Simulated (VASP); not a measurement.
# YSF (P6_3/mmc) in VASP: single point with r2SCAN

Aim: the single point of YSF with r2SCAN.

Everything below comes from runs of VASP 6.6.1. Logs are shortened: lines on timing, memory, paths and dates and some standing lists are left out, and cuts for length are marked.

## (1) The cell of the first run

It takes space group P6_3/mmc (No. 194, hexagonal). Conventional cell: a = 4.040 Å, b = 4.040 Å, c = 16.780 Å, α = 90.00°, β = 90.00°, γ = 120.00°. Within 3.6 Å of Y (site symmetry -3m) lie 6 S at 2.74 Å. Within 3.1 Å of Y (site symmetry -6m2) lie 6 F at 2.33 Å and 2 S at 2.75 Å. S (site symmetry 3m) has 4 Y at 2.74 to 2.75 Å and 6 F at 3.61 Å and 3 S at 3.71 Å within 3.8 Å. Within 3.1 Å of F (site symmetry -6m2) lie 3 F at 2.33 Å and 3 Y at 2.33 Å. Within 3.1 Å of F (site symmetry -6m2) lie 3 Y at 2.33 Å and 3 F at 2.33 Å.

## (2) Single point, r2SCAN

POSCAR reads:

```
YSF
1.0
    4.0400382596      0.0000000000      0.0000000000
   -2.0200191298      3.4987757650      0.0000000000
    0.0000000000      0.0000000000     16.7795560066
Y S F
4 4 4
Direct
    0.0000000000      0.0000000000      0.0000000000
    0.0000000000      0.0000000000      0.5000000000
    0.3333333333      0.6666666667      0.2500000000
    0.6666666667      0.3333333333      0.7500000000
    0.3333333333      0.6666666667      0.0860958712
    0.6666666667      0.3333333333      0.5860958712
    0.3333333333      0.6666666667      0.4139041288
    0.6666666667      0.3333333333      0.9139041288
    0.0000000000      0.0000000000      0.2500000000
    0.0000000000      0.0000000000      0.7500000000
    0.3333333333      0.6666666667      0.7500000000
    0.6666666667      0.3333333333      0.2500000000
```

INCAR.step1 reads:

```
SYSTEM = YSF
PREC = Accurate
ENCUT = 520
ISMEAR = -1
SIGMA = 0.02
LREAL = .False.
LASPH = .True.
NELM = 100
NBANDS = 60
GGA = PE
ALGO = Normal
EDIFF = 1E-4
LWAVE = .True.
LCHARG = .False.
```

INCAR.step2 reads:

```
SYSTEM = YSF
PREC = Accurate
ENCUT = 520
EDIFF = 1E-6
ISMEAR = -1
SIGMA = 0.02
LREAL = .False.
LASPH = .True.
NELM = 100
ALGO = Normal
ISIF = 2
LWAVE = .False.
LCHARG = .True.
METAGGA = R2SCAN
LMIXTAU = .True.
LELF = .True.
LVHAR = .True.
NBANDS = 60
ISTART = 1
```

KPOINTS reads:

```
Automatic mesh
0
Gamma
  6 6 2
  0 0 0
```

Potentials or basis: VASP PAW PBE potentials, release 64 (Y_sv, S, F).

Run with:

```
$ cat potpaw_PBE.64/Y_sv/POTCAR potpaw_PBE.64/S/POTCAR potpaw_PBE.64/F/POTCAR > POTCAR
$ cp INCAR.step1 INCAR
$ mpirun -np 1 vasp_std > vasp.out
$ cp INCAR.step2 INCAR
$ mpirun -np 1 vasp_std > vasp.out
```

OUTCAR:

```text
SYSTEM = YSF
   PREC = Accurate
   ENCUT = 520
   EDIFF = 1E-6
   ISMEAR = -1
   LREAL = .False.
   LASPH = .True.
   NELM = 100
   ISIF = 2
   METAGGA = R2SCAN
   ISTART = 1

 ion  position               nearest neighbor table
   1  0.000  0.000  0.000-   5 2.74   8 2.74   5 2.74   8 2.74   8 2.74   5 2.74
   2  0.000  0.000  0.500-   6 2.74   7 2.74   7 2.74   6 2.74   6 2.74   7 2.74
   3  0.333  0.667  0.250-  12 2.33   9 2.33  12 2.33   9 2.33   9 2.33  12 2.33   5 2.75   7 2.75

   4  0.667  0.333  0.750-  11 2.33  10 2.33  11 2.33  10 2.33  10 2.33  11 2.33   6 2.75   8 2.75

   5  0.333  0.667  0.086-   1 2.74   1 2.74   1 2.74   3 2.75
   6  0.667  0.333  0.586-   2 2.74   2 2.74   2 2.74   4 2.75
   7  0.333  0.667  0.414-   2 2.74   2 2.74   2 2.74   3 2.75
   8  0.667  0.333  0.914-   1 2.74   1 2.74   1 2.74   4 2.75
   9  0.000  0.000  0.250-   3 2.33   3 2.33   3 2.33
  10  0.000  0.000  0.750-   4 2.33   4 2.33   4 2.33
  11  0.333  0.667  0.750-   4 2.33   4 2.33   4 2.33
  12  0.667  0.333  0.250-   3 2.33   3 2.33   3 2.33

  LATTYP: Found a hexagonal cell.
 ALAT       =     4.0400382596
 C/A-ratio  =     4.1533161145

  Lattice vectors:

 A1 = (   4.0400382596,   0.0000000000,   0.0000000000)
 A2 = (  -2.0200191298,   3.4987757650,   0.0000000000)
 A3 = (   0.0000000000,   0.0000000000,  16.7795560066)

Analysis of symmetry for initial positions (statically):
=====================================================================
 Subroutine PRICEL returns:
 Original cell was already a primitive cell.

 Routine SETGRP: Setting up the symmetry group for a
 hexagonal supercell.

 Subroutine GETGRP returns: Found 24 space group operations
 (whereof 12 operations were pure point group operations)
 out of a pool of 24 trial point group operations.

The static configuration has the point symmetry D_3d.
 The point group associated with its full space group is D_6h.

Analysis of symmetry for dynamics (positions and initial velocities):
=====================================================================
 Subroutine PRICEL returns:
 Original cell was already a primitive cell.

 Routine SETGRP: Setting up the symmetry group for a
 hexagonal supercell.

 Subroutine GETGRP returns: Found 24 space group operations
 (whereof 12 operations were pure point group operations)
 out of a pool of 24 trial point group operations.

The dynamic configuration has the point symmetry D_3d.
 The point group associated with its full space group is D_6h.

 Subroutine INISYM returns: Found 24 space group operations
 (whereof 12 operations are pure point group operations),
 and found     1 'primitive' translations

----------------------------------------------------------------------------------------

                                     Primitive cell

  volume of cell :     237.1822

  direct lattice vectors                    reciprocal lattice vectors
     4.040038260  0.000000000  0.000000000     0.247522408  0.142907129  0.000000000
    -2.020019130  3.498775765  0.000000000     0.000000000  0.285814258  0.000000000
     0.000000000  0.000000000 16.779556007     0.000000000  0.000000000  0.059596333

  length of vectors
     4.040038260  4.040038260 16.779556007     0.285814258  0.285814258  0.059596333

  position of ions in fractional coordinates (direct lattice)
     0.000000000  0.000000000  0.000000000
     0.000000000  0.000000000  0.500000000
     0.333333333  0.666666667  0.250000000
     0.666666667  0.333333333  0.750000000
     0.333333333  0.666666667  0.086095871
     0.666666667  0.333333333  0.586095871
     0.333333333  0.666666667  0.413904129
     0.666666667  0.333333333  0.913904129
     0.000000000  0.000000000  0.250000000
     0.000000000  0.000000000  0.750000000
     0.333333333  0.666666667  0.750000000
     0.666666667  0.333333333  0.250000000

  ion indices of the primitive-cell ions
   primitive index   ion index
                 1           1
                 2           2
                 3           3
                 4           4
                 5           5
                 6           6
                 7           7
                 8           8
                 9           9
                10          10
                11          11
                12          12

----------------------------------------------------------------------------------------

 KPOINTS: Automatic mesh

Automatic generation of k-mesh.
 Grid dimensions read from file:
 generate k-points for:    6    6    2

 Generating k-lattice:

  Cartesian coordinates                     Fractional coordinates (reciprocal lattice)
     0.041253735  0.023817855  0.000000000     0.166666667  0.000000000  0.000000000
     0.000000000  0.047635710  0.000000000     0.000000000  0.166666667  0.000000000
     0.000000000  0.000000000  0.029798166     0.000000000  0.000000000  0.500000000

  Length of vectors
     0.047635710  0.047635710  0.029798166

  Shift w.r.t. Gamma in fractional coordinates (k-lattice)
     0.000000000  0.000000000  0.000000000

 Subroutine IBZKPT returns following result:
 ===========================================

 Found     14 irreducible k-points:

 Following reciprocal coordinates:
            Coordinates               Weight
  0.000000  0.000000  0.000000      1.000000
  0.166667  0.000000  0.000000      6.000000
  0.333333  0.000000  0.000000      6.000000
  0.500000  0.000000  0.000000      3.000000
  0.166667  0.166667  0.000000      6.000000
  0.333333  0.166667  0.000000     12.000000
  0.333333  0.333333  0.000000      2.000000
  0.000000  0.000000  0.500000      1.000000
  0.166667  0.000000  0.500000      6.000000
  0.333333  0.000000  0.500000      6.000000
  0.500000  0.000000  0.500000      3.000000
  0.166667  0.166667  0.500000      6.000000
  0.333333  0.166667  0.500000     12.000000
  0.333333  0.333333  0.500000      2.000000
   k-points           NKPTS =     14   k-points in BZ     NKDIM =     14   number of bands    NBANDS=     60
   number of dos      NEDOS =    301   number of ions     NIONS =     12
   total plane-waves  NPLWV = 113400
   dimension x,y,z NGX =    30 NGY =   30 NGZ =  126
   dimension x,y,z NGXF=    60 NGYF=   60 NGZF=  252
   ions per type =               4   4   4
   NGX,Y,Z   is equivalent  to a cutoff of  12.34, 12.34, 12.48 a.u.
   NGXF,Y,Z  is equivalent  to a cutoff of  24.69, 24.69, 24.97 a.u.
 SYSTEM =  YSF
   PREC   = accura    normal or accurate (medium, high low for compatibility)
   ISTART =      1    job   : 0-new  1-cont  2-samecut
   ICHARG =      0    charge: 1-file 2-atom 10-const
   ISPIN  =      1    spin polarized calculation?
   LNONCOLLINEAR =      F non collinear calculations
   LSORBIT =      F    spin-orbit coupling
   LASPH  =      T    aspherical Exc in radial PAW
   ENCUT  =  520.0 eV  38.22 Ry    6.18 a.u.   7.51  7.51 31.20*2*pi/ulx,y,z
   NELM   =    100;   NELMIN=  2; NELMDL=  0     # of ELM steps
   EDIFF  = 0.1E-05   stopping-criterion for ELM
   LREAL  =      F    real-space projection
   EDIFFG = 0.1E-04   stopping-criterion for IOM
   NSW    =      0    number of steps for IOM
   IBRION =     -1    ionic relax: 0-MD 1-quasi-New 2-CG
   NFREE  =      0    steps in history (QN), initial steepest desc. (CG)
   ISIF   =      2    stress and relaxation
   ISYM   =      2    0-nonsym 1-usesym 2-fastsym
   POTIM  = 0.5000    time-step for ionic-motion
   TEBEG  =    0.0;   TEEND  =   0.0 temperature during run
   PSTRESS=    0.0 pullay stress
   NELECT =      96.0000    total number of electrons
   NUPDOWN=      -1.0000    fix difference up-down
   EMIN   =  10.00;   EMAX   =-10.00  energy-range for DOS
   EFERMI =   0.00;   METHOD = LEGACY
   ISMEAR =    -1;   SIGMA  =   0.02  broadening in eV -4-tet -1-fermi 0-gaus
   EFERMI_NEDOS =   21; number of points for ismear=-14 and -15
   IALGO  =     38    algorithm
   IMIX   =      4    mixing-type and parameters
     AMIX     =   0.40;   BMIX     =  1.00
     AMIX_MAG =   1.60;   BMIX_MAG =  1.00
  volume/ion in A,a.u.               =      19.77       133.38
  Fermi-wavevector in a.u.,A,eV,Ry     =   1.210983  2.288425 19.952655  1.466479
  Thomas-Fermi vector in A             =   2.346512
   LORBIT       =      0    0 simple, 1 ext, 2 COOP (PROOUT), +10 PAW based schemes
   METAGGA = R2SCAN    functional components
   LHFCALC =     F    Hartree Fock is set to
   AEXX    =    0.0000 exact exchange contribution
   IVDW    =     0    specifies the selected vdW correction
   LEPSILON=     F    determine dielectric tensor
   LRPA    =     F    only Hartree local field effects (RPA)
 non-spin polarized calculation
  energy-cutoff  :      520.00
  volume of cell :      237.18
 maximum number of plane-waves:      6420
   NGX = 15   NGY = 15   NGZ = 63

 number of electron      96.0000035 magnetization

 Free energy of the ion-electron system (eV)
  ---------------------------------------------------
  ext. energy  EPLUGINS =         0.00000000
  ---------------------------------------------------
  free energy    TOTEN  =      -165.39522311 eV

  energy without entropy =     -165.39522311  energy(sigma->0) =     -165.39522311

 E-fermi :   2.3880     XC(G=0):  -9.9749

 val. band max:        1.8943990342   @ k =   0.0000   0.0000   0.0000
 cond. band min:       4.8863997927   @ k =   0.5000   0.0000   0.0000
 fundamental gap:      2.9920007586
 Fermi energy:         2.3880097183

 k-point     1 :       0.0000    0.0000    0.0000
  band No.  band energies     occupation
      1     -41.0410      2.00000
      2     -41.0410      2.00000
      3     -40.8545      2.00000
      4     -40.8545      2.00000
      5     -22.8046      2.00000
      6     -22.8043      2.00000
[... 52 lines left out ...]
     59       7.4310      0.00000
     60       7.4423      0.00000

 k-point     2 :       0.1667    0.0000    0.0000
  band No.  band energies     occupation
      1     -41.0351      2.00000
      2     -41.0351      2.00000
      3     -40.8516      2.00000
      4     -40.8516      2.00000
      5     -22.9758      2.00000
      6     -22.9757      2.00000
[... 52 lines left out ...]
     59       7.4332      0.00000
     60       8.1772      0.00000

 k-point     3 :       0.3333    0.0000    0.0000
  band No.  band energies     occupation
      1     -41.0234      2.00000
      2     -41.0234      2.00000
      3     -40.8459      2.00000
      4     -40.8459      2.00000
      5     -23.2209      2.00000
      6     -23.2209      2.00000
[... 682 lines left out ...]
     59       8.1169      0.00000
     60       8.1169      0.00000

 k-point    14 :       0.3333    0.3333    0.5000
  band No.  band energies     occupation
      1     -41.0146      2.00000
      2     -41.0146      2.00000
      3     -40.8416      2.00000
      4     -40.8416      2.00000
      5     -22.8842      2.00000
      6     -22.8842      2.00000
[... 52 lines left out ...]
     59       8.0290      0.00000
     60       8.0291      0.00000

------------------------ aborting loop because EDIFF is reached ----------------------------------------

  FORCE on cell =-STRESS in cart. coord.  units (eV):
  Direction    XX          YY          ZZ          XY          YZ          ZX
  --------------------------------------------------------------------------------------
  -------------------------------------------------------------------------------------
  Total       -0.0778022     -0.0778022     -0.3072007      0.0000000      0.0000000      0.0000000
  in kB       -0.5255574     -0.5255574     -2.0751558      0.0000000      0.0000000      0.0000000
  external PRESSURE =      -1.0420902 kB  Pullay stress =       0.0000000 kB

 VOLUME and BASIS-vectors are now :
 -----------------------------------------------------------------------------
  energy-cutoff  :      520.00
  volume of cell :      237.18
      direct lattice vectors                 reciprocal lattice vectors
     4.040038260  0.000000000  0.000000000     0.247522408  0.142907129  0.000000000
    -2.020019130  3.498775765  0.000000000     0.000000000  0.285814258  0.000000000
     0.000000000  0.000000000 16.779556007     0.000000000  0.000000000  0.059596333

 POSITION                                       TOTAL-FORCE (eV/Angst)
 -----------------------------------------------------------------------------------
      0.00000      0.00000      0.00000        -0.000000     -0.000000     -0.000000
      0.00000      0.00000      8.38978        -0.000000     -0.000000     -0.000000
     -0.00000      2.33252      4.19489         0.000000      0.000000     -0.000000
      2.02002      1.16626     12.58467        -0.000000     -0.000000     -0.000000
     -0.00000      2.33252      1.44465        -0.000000      0.000000      0.002067
      2.02002      1.16626      9.83443         0.000000     -0.000000      0.002067
     -0.00000      2.33252      6.94513        -0.000000      0.000000     -0.002067
      2.02002      1.16626     15.33491         0.000000     -0.000000     -0.002067
      0.00000      0.00000      4.19489         0.000000      0.000000     -0.000000
      0.00000      0.00000     12.58467        -0.000000     -0.000000     -0.000000
     -0.00000      2.33252     12.58467         0.000000     -0.000000     -0.000000
      2.02002      1.16626      4.19489        -0.000000      0.000000     -0.000000
 -----------------------------------------------------------------------------------
    total drift:                                0.000000      0.000000      0.000000

  FREE ENERGIE OF THE ION-ELECTRON SYSTEM (eV)
  ---------------------------------------------------
  free  energy   TOTEN  =      -165.3952231138 eV

  energy  without entropy=     -165.3952231138  energy(sigma->0) =     -165.39522311
```

Wall time 29 min (1 thread of Intel Xeon 8259CL, shared host); peak memory 0.47 GiB.

Results:

- Free energy: -165.3952 eV
- Pressure: -0.1 GPa
- Band gap on the k mesh: 2.99 eV (least direct gap 3.71 eV)

Forces on the atoms (eV/Å):
```
Y    0.000  0.000  0.000
Y    0.000  0.000  0.000
Y    0.000  0.000  0.000
Y    0.000  0.000  0.000
S    0.000  0.000  0.002
S    0.000  0.000  0.002
S    0.000  0.000 -0.002
S    0.000  0.000 -0.002
F    0.000  0.000  0.000
F    0.000  0.000  0.000
F    0.000  0.000  0.000
F    0.000  0.000  0.000
```

Levels at points of the mesh, in eV from the valence-band top:
```csv
k point,band 46,band 47,band 48,band 49,band 50,band 51
"(0.00, 0.00, 0.00)",-0.12,0.00,0.00,3.99,3.99,4.02
"(0.50, 0.00, 0.00)",-0.88,-0.83,-0.72,2.99,3.26,4.56
"(0.00, 0.00, 0.50)",-0.06,-0.06,-0.06,4.03,4.03,4.03
"(0.50, 0.00, 0.50)",-1.05,-0.77,-0.77,3.12,3.12,4.69
```

Caveat: the PAW data sets were made with another functional, which shifts forces and pressure a little.
